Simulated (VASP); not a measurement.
# LiPb (R-3m) in VASP: further runs

The runs below take LiPb through single point, with r2SCAN.

Everything below comes from runs of VASP 6.6.1. Logs are shortened: lines on timing, memory, paths and dates and some standing lists are left out, and cuts for length are marked.

## (1) The cell of the first run

The structure is trigonal, space group R-3m (No. 166). Conventional cell: a = 5.062 Å, b = 5.062 Å, c = 6.374 Å, α = 90.00°, β = 90.00°, γ = 120.00°. Li (site symmetry -3m) has 8 Pb at 3.11 to 3.19 Å and 6 Li at 3.61 Å within 4.1 Å. Pb (site symmetry -3m) has 8 Li at 3.11 to 3.19 Å and 6 Pb at 3.61 Å within 4.1 Å.

## (2) Single point, r2SCAN (strain +0.015 along x and y, +0.030 along z)

POSCAR reads:

```
LiPb
1.0
    2.5309027882      1.4612174060      2.1245501000
   -2.5309027882      1.4612174060      2.1245501000
    0.0000000000     -2.9224348121      2.1245501000
Li Pb
1 1
Direct
    0.5000000000      0.5000000000      0.5000000000
    0.0000000000      0.0000000000      0.0000000000
```

INCAR.step1 reads:

```
PREC = Accurate
ENCUT = 520
ISMEAR = 0
SIGMA = 0.15
LREAL = False
LASPH = True
NELM = 100
NBANDS = 16
GGA = PE
ALGO = Normal
EDIFF = 1E-4
LWAVE = True
LCHARG = False
```

INCAR.step2 reads:

```
PREC = Accurate
ENCUT = 520
EDIFF = 1E-6
ISMEAR = 0
SIGMA = 0.15
LREAL = False
LASPH = True
NELM = 100
ALGO = Normal
ISIF = 2
LWAVE = False
LCHARG = False
METAGGA = R2SCAN
LMIXTAU = True
NBANDS = 16
ISTART = 1
```

KPOINTS reads:

```
regular mesh
0
Gamma
  12 12 12
```

Potentials or basis: VASP PAW PBE potentials, release 64 (Li_sv, Pb_d).

Run with:

```bash
$ cat potpaw_PBE.64/Li_sv/POTCAR potpaw_PBE.64/Pb_d/POTCAR > POTCAR
$ cp INCAR.step1 INCAR
$ mpirun -np 1 vasp_std > vasp.out
$ cp INCAR.step2 INCAR
$ mpirun -np 1 vasp_std > vasp.out
```

OUTCAR:

```text
PREC = Accurate
   ENCUT = 520
   EDIFF = 1E-6
   ISMEAR = 0
   LREAL = False
   LASPH = True
   NELM = 100
   ISIF = 2
   METAGGA = R2SCAN
   ISTART = 1

 ion  position               nearest neighbor table
   1  0.500  0.500  0.500-   2 3.11   2 3.11   2 3.11   2 3.11   2 3.11   2 3.11   2 3.19   2 3.19

   2  0.000  0.000  0.000-   1 3.11   1 3.11   1 3.11   1 3.11   1 3.11   1 3.11   1 3.19   1 3.19

  LATTYP: Found a trigonal (rhomboedric) cell.
 ALAT       =     3.6130787922
 COS(alpha) =     0.0186451818

  Lattice vectors:

 A1 = (   2.5309027882,   1.4612174060,   2.1245501000)
 A2 = (  -2.5309027882,   1.4612174060,   2.1245501000)
 A3 = (   0.0000000000,  -2.9224348121,   2.1245501000)

Analysis of symmetry for initial positions (statically):
=====================================================================
 Subroutine PRICEL returns:
 Original cell was already a primitive cell.

 Routine SETGRP: Setting up the symmetry group for a
 trigonal (rhombohedral) supercell.

 Subroutine GETGRP returns: Found 12 space group operations
 (whereof 12 operations were pure point group operations)
 out of a pool of 12 trial point group operations.

The static configuration has the point symmetry D_3d.

Analysis of symmetry for dynamics (positions and initial velocities):
=====================================================================
 Subroutine PRICEL returns:
 Original cell was already a primitive cell.

 Routine SETGRP: Setting up the symmetry group for a
 trigonal (rhombohedral) supercell.

 Subroutine GETGRP returns: Found 12 space group operations
 (whereof 12 operations were pure point group operations)
 out of a pool of 12 trial point group operations.

The dynamic configuration has the point symmetry D_3d.

 Subroutine INISYM returns: Found 12 space group operations
 (whereof 12 operations are pure point group operations),
 and found     1 'primitive' translations

----------------------------------------------------------------------------------------

                                     Primitive cell

  volume of cell :      47.1421

  direct lattice vectors                    reciprocal lattice vectors
     2.530902788  1.461217406  2.124550100     0.197557963  0.114060143  0.156895963
    -2.530902788  1.461217406  2.124550100    -0.197557963  0.114060143  0.156895963
     0.000000000 -2.922434812  2.124550100     0.000000000 -0.228120287  0.156895963
[... 77 lines left out ...]
   ICHARG =      0    charge: 1-file 2-atom 10-const
   ISPIN  =      1    spin polarized calculation?
   LNONCOLLINEAR =      F non collinear calculations
   LSORBIT =      F    spin-orbit coupling
   LASPH  =      T    aspherical Exc in radial PAW
   ENCUT  =  520.0 eV  38.22 Ry    6.18 a.u.   6.72  6.72  6.72*2*pi/ulx,y,z
   NELM   =    100;   NELMIN=  2; NELMDL=  0     # of ELM steps
   EDIFF  = 0.1E-05   stopping-criterion for ELM
   LREAL  =      F    real-space projection
   EDIFFG = 0.1E-04   stopping-criterion for IOM
   NSW    =      0    number of steps for IOM
   IBRION =     -1    ionic relax: 0-MD 1-quasi-New 2-CG
   NFREE  =      0    steps in history (QN), initial steepest desc. (CG)
   ISIF   =      2    stress and relaxation
   ISYM   =      2    0-nonsym 1-usesym 2-fastsym
   POTIM  = 0.5000    time-step for ionic-motion
   TEBEG  =    0.0;   TEEND  =   0.0 temperature during run
   PSTRESS=    0.0 pullay stress
   NELECT =      17.0000    total number of electrons
   NUPDOWN=      -1.0000    fix difference up-down
   EMIN   =  10.00;   EMAX   =-10.00  energy-range for DOS
   EFERMI =   0.00;   METHOD = LEGACY
   ISMEAR =     0;   SIGMA  =   0.15  broadening in eV -4-tet -1-fermi 0-gaus
   EFERMI_NEDOS =   21; number of points for ismear=-14 and -15
   IALGO  =     38    algorithm
   IMIX   =      4    mixing-type and parameters
     AMIX     =   0.40;   BMIX     =  1.00
     AMIX_MAG =   1.60;   BMIX_MAG =  1.00
  volume/ion in A,a.u.               =      23.57       159.07
  Fermi-wavevector in a.u.,A,eV,Ry     =   1.165257  2.202016 18.474308  1.357823
  Thomas-Fermi vector in A             =   2.301785
   LORBIT       =      0    0 simple, 1 ext, 2 COOP (PROOUT), +10 PAW based schemes
   METAGGA = R2SCAN    functional components
   LHFCALC =     F    Hartree Fock is set to
   AEXX    =    0.0000 exact exchange contribution
   IVDW    =     0    specifies the selected vdW correction
   LEPSILON=     F    determine dielectric tensor
   LRPA    =     F    only Hartree local field effects (RPA)
 non-spin polarized calculation
 Gauss-broadening in eV      SIGMA  =   0.15
  energy-cutoff  :      520.00
  volume of cell :       47.14
 maximum number of plane-waves:      1289
   NGX = 13   NGY = 13   NGZ = 13

 number of electron      16.9999994 magnetization

 Free energy of the ion-electron system (eV)
  ---------------------------------------------------
  ext. energy  EPLUGINS =         0.00000000
  ---------------------------------------------------
  free energy    TOTEN  =       -59.30354216 eV

  energy without entropy =      -59.29428308  energy(sigma->0) =      -59.29891262

 E-fermi :   4.9859     XC(G=0):  -9.9009

 val. band max:        4.9818655061   @ k =   0.4167   0.2500   0.0833
 cond. band min:       5.0046903948   @ k =   0.1667   0.0000  -0.0000
 fundamental gap:      0.0228248888
 Fermi energy:         4.9859254308

 k-point     1 :       0.0000    0.0000    0.0000
  band No.  band energies     occupation
      1     -43.5913      2.00000
      2     -12.4571      2.00000
      3     -12.4571      2.00000
      4     -12.2398      2.00000
      5     -12.2398      2.00000
      6     -12.2370      2.00000
[... 433 lines left out ...]
      3     -12.3266      2.00000
      4     -12.3019      2.00000
      5     -12.2517      2.00000
      6     -12.2472      2.00000
[... 8 lines left out ...]
     15      16.2848      0.00000
     16      17.3048      0.00000

 [... further k-points ...]
[... 5 lines left out ...]
  --------------------------------------------------------------------------------------
  -------------------------------------------------------------------------------------
  Total       -0.5122220     -0.5122220     -0.7498750      0.0000000      0.0000000     -0.0000000
  in kB      -17.4084562    -17.4084562    -25.4853684      0.0000000      0.0000000     -0.0000000
  external PRESSURE =     -20.1007602 kB  Pullay stress =       0.0000000 kB

 VOLUME and BASIS-vectors are now :
 -----------------------------------------------------------------------------
  energy-cutoff  :      520.00
  volume of cell :       47.14
      direct lattice vectors                 reciprocal lattice vectors
     2.530902788  1.461217406  2.124550100     0.197557963  0.114060143  0.156895963
    -2.530902788  1.461217406  2.124550100    -0.197557963  0.114060143  0.156895963
     0.000000000 -2.922434812  2.124550100     0.000000000 -0.228120287  0.156895963

 POSITION                                       TOTAL-FORCE (eV/Angst)
 -----------------------------------------------------------------------------------
      0.00000     -0.00000      3.18683        -0.000000     -0.000000      0.000000
      0.00000      0.00000      0.00000         0.000000      0.000000     -0.000000
 -----------------------------------------------------------------------------------
    total drift:                               -0.000000     -0.000000      0.000000

  FREE ENERGIE OF THE ION-ELECTRON SYSTEM (eV)
  ---------------------------------------------------
  free  energy   TOTEN  =       -59.3035421573 eV

  energy  without entropy=      -59.2942830798  energy(sigma->0) =      -59.29891262
```

OUTCAR.step1:

```text
PREC = Accurate
   ENCUT = 520
   ISMEAR = 0
   LREAL = False
   LASPH = True
[... 679 lines left out ...]
      0.00000     -0.00000      3.18683         0.000000     -0.000000     -0.000000
      0.00000      0.00000      0.00000        -0.000000      0.000000      0.000000
 -----------------------------------------------------------------------------------
    total drift:                               -0.000000     -0.000000      0.000000

  FREE ENERGIE OF THE ION-ELECTRON SYSTEM (eV)
  ---------------------------------------------------
  free  energy   TOTEN  =        -6.0124306208 eV

  energy  without entropy=       -6.0022151225  energy(sigma->0) =       -6.00732287
```

OSZICAR.step1:

```text
N       E                     dE             d eps       ncg     rms          rms(c)
DAV:   1     0.132932016893E+03    0.13293E+03   -0.77549E+03  6080   0.112E+03
DAV:   2     0.335502150170E+01   -0.12958E+03   -0.12461E+03  6664   0.307E+02
DAV:   3    -0.582574435433E+01   -0.91808E+01   -0.90769E+01 11328   0.729E+01
DAV:   4    -0.604886295167E+01   -0.22312E+00   -0.22231E+00  7360   0.883E+00
DAV:   5    -0.605721519429E+01   -0.83522E-02   -0.83482E-02  9824   0.168E+00    0.106E+00
DAV:   6    -0.602092683957E+01    0.36288E-01   -0.47643E-02  7864   0.325E+00    0.521E-01
DAV:   7    -0.601300368211E+01    0.79232E-02   -0.17433E-02  8560   0.172E+00    0.159E-01
DAV:   8    -0.601242418461E+01    0.57950E-03   -0.11859E-03  8768   0.452E-01    0.159E-02
DAV:   9    -0.601243062082E+01   -0.64362E-05   -0.95402E-05  6432   0.928E-02
   1 F= -.60124306E+01 E0= -.60073229E+01  d E =-.102155E-01
```

Run time: 5.1 min. Hardware: 1 thread of Oxide Virtual Turin-like, shared host; peak memory 0.24 GiB.

What came out:

| Property | Result |
| --- | --- |
| Free energy | -59.3035 eV |
| Band gap on the k mesh | zero (an odd number of electrons rules out a gap without spin polarisation) |

Levels at points of the mesh, in eV from the Fermi level:
```tsv
k point	band 7	band 8	band 9	band 10	band 11	band 12
(0.00, 0.00, 0.00)	-10.77	2.26	2.26	2.49	5.73	6.60
(0.50, 0.00, 0.00)	-9.28	-3.99	4.44	4.56	6.20	7.72
(0.50, 0.50, 0.00)	-7.63	-2.84	-2.71	2.58	6.25	9.03
(0.50, 0.50, 0.50)	-6.11	-0.83	-0.62	-0.62	2.68	2.88
```

Caveat: the cell differs from its parent crystal (strain +0.015 along x and y, +0.030 along z); the cutoff is under 1.25 times the usual one of these potentials, so pressure, stress and relaxed cells hold a basis-set (Pulay) error; the PAW data sets were made with another functional, which shifts forces and pressure a little; spin-orbit coupling is left out, which moves the levels of the heavy elements.

## (3) Single point, r2SCAN (strain +0.030 along x and y, +0.015 along z)

POSCAR reads:

```
LiPb
1.0
    2.5683052924      1.4828117519      2.0936100500
   -2.5683052924      1.4828117519      2.0936100500
    0.0000000000     -2.9656235039      2.0936100500
Li Pb
1 1
Direct
    0.5000000000      0.5000000000      0.5000000000
    0.0000000000      0.0000000000      0.0000000000
```

INCAR.step1 is that of step 2.

INCAR.step2, as its differences from that of step 2:

```diff
@@ -2,3 +2,3 @@
 ENCUT = 520
-EDIFF = 1E-6
+EDIFF = 1E-7
 ISMEAR = 0
```

KPOINTS reads:

```
Automatic mesh
0
Gamma
  12 12 12
```

Potentials or basis: VASP PAW PBE potentials, release 64 (Li_sv, Pb_d).

Run with:

```bash
$ cat potpaw_PBE.64/Li_sv/POTCAR potpaw_PBE.64/Pb_d/POTCAR > POTCAR
$ cp INCAR.step1 INCAR
$ mpirun -np 1 vasp_std > vasp.out
$ cp INCAR.step2 INCAR
$ mpirun -np 1 vasp_std > vasp.out
```

OUTCAR:

```text
PREC = Accurate
   ENCUT = 520
   EDIFF = 1E-7
   ISMEAR = 0
   LREAL = False
   LASPH = True
   NELM = 100
   ISIF = 2
   METAGGA = R2SCAN
   ISTART = 1

 ion  position               nearest neighbor table
   1  0.500  0.500  0.500-   2 3.14   2 3.14   2 3.14   2 3.14   2 3.14   2 3.14   2 3.14   2 3.14

   2  0.000  0.000  0.000-   1 3.14   1 3.14   1 3.14   1 3.14   1 3.14   1 3.14   1 3.14   1 3.14

  LATTYP: Found a trigonal (rhomboedric) cell.
 ALAT       =     3.6301688402
 COS(alpha) =    -0.0010819704

  Lattice vectors:

 A1 = (   2.5683052924,   1.4828117519,   2.0936100500)
 A2 = (  -2.5683052924,   1.4828117519,   2.0936100500)
 A3 = (   0.0000000000,  -2.9656235039,   2.0936100500)

Analysis of symmetry for initial positions (statically):
=====================================================================
 Subroutine PRICEL returns:
 Original cell was already a primitive cell.

 Routine SETGRP: Setting up the symmetry group for a
 trigonal (rhombohedral) supercell.

 Subroutine GETGRP returns: Found 12 space group operations
 (whereof 12 operations were pure point group operations)
 out of a pool of 12 trial point group operations.
[... 157 lines left out ...]
  ext. energy  EPLUGINS =         0.00000000
  ---------------------------------------------------
  free energy    TOTEN  =       -59.29658972 eV

  energy without entropy =      -59.28765873  energy(sigma->0) =      -59.29212423

 E-fermi :   4.8607     XC(G=0):  -9.8361

 val. band max:        4.8488852989   @ k =   0.5000   0.2500  -0.0000
 cond. band min:       4.8789214419   @ k =   0.1667  -0.0000  -0.0000
 fundamental gap:      0.0300361430
 Fermi energy:         4.8606634116

 k-point     1 :       0.0000    0.0000    0.0000
  band No.  band energies     occupation
      1     -43.7207      2.00000
      2     -12.5680      2.00000
      3     -12.5680      2.00000
      4     -12.3597      2.00000
      5     -12.3595      2.00000
      6     -12.3595      2.00000
[... 433 lines left out ...]
      3     -12.4437      2.00000
      4     -12.4199      2.00000
      5     -12.3702      2.00000
      6     -12.3678      2.00000
[... 8 lines left out ...]
     15      15.8835      0.00000
     16      17.3490      0.00000

 [... further k-points ...]
[... 5 lines left out ...]
  --------------------------------------------------------------------------------------
  -------------------------------------------------------------------------------------
  Total       -0.7043582     -0.7043582     -0.6933442      0.0000000      0.0000000      0.0000000
  in kB      -23.5898113    -23.5898113    -23.2209373      0.0000000      0.0000000      0.0000000
  external PRESSURE =     -23.4668533 kB  Pullay stress =       0.0000000 kB

 VOLUME and BASIS-vectors are now :
 -----------------------------------------------------------------------------
  energy-cutoff  :      520.00
  volume of cell :       47.84
      direct lattice vectors                 reciprocal lattice vectors
     2.568305292  1.482811752  2.093610050     0.194680906  0.112399073  0.159214622
    -2.568305292  1.482811752  2.093610050    -0.194680906  0.112399073  0.159214622
     0.000000000 -2.965623504  2.093610050     0.000000000 -0.224798146  0.159214622

 POSITION                                       TOTAL-FORCE (eV/Angst)
 -----------------------------------------------------------------------------------
      0.00000     -0.00000      3.14042        -0.000000      0.000000     -0.000000
      0.00000      0.00000      0.00000         0.000000     -0.000000      0.000000
 -----------------------------------------------------------------------------------
    total drift:                               -0.000000     -0.000000      0.000000

  FREE ENERGIE OF THE ION-ELECTRON SYSTEM (eV)
  ---------------------------------------------------
  free  energy   TOTEN  =       -59.2965897241 eV

  energy  without entropy=      -59.2876587310  energy(sigma->0) =      -59.29212423
```

Wall time 6.2 min (1 thread of Oxide Virtual Turin-like, shared host); peak memory 0.24 GiB.

Results:

```yaml
Free_energy: -59.2966 eV
Band_gap_on_the_k_mesh: zero (an odd number of electrons rules out a gap without spin polarisation)
```

Levels at points of the mesh, in eV from the Fermi level:
| k point | band 7 | band 8 | band 9 | band 10 | band 11 | band 12 |
| --- | --- | --- | --- | --- | --- | --- |
| (0.00, 0.00, 0.00) | -10.70 | 2.31 | 2.32 | 2.32 | 5.59 | 6.56 |
| (0.50, 0.00, 0.00) | -9.24 | -3.93 | 4.44 | 4.45 | 6.13 | 7.75 |
| (0.50, 0.50, 0.00) | -7.63 | -2.73 | -2.73 | 2.55 | 6.18 | 9.10 |
| (0.50, 0.50, 0.50) | -6.15 | -0.68 | -0.68 | -0.67 | 2.80 | 2.80 |

Caveat: the cell differs from its parent crystal (strain +0.030 along x and y, +0.015 along z); the cutoff is under 1.25 times the usual one of these potentials, so pressure, stress and relaxed cells hold a basis-set (Pulay) error; the PAW data sets were made with another functional, which shifts forces and pressure a little; spin-orbit coupling is left out, which moves the levels of the heavy elements.

The gap in the log of VASP goes by the Fermi energy; the results here count the filled bands.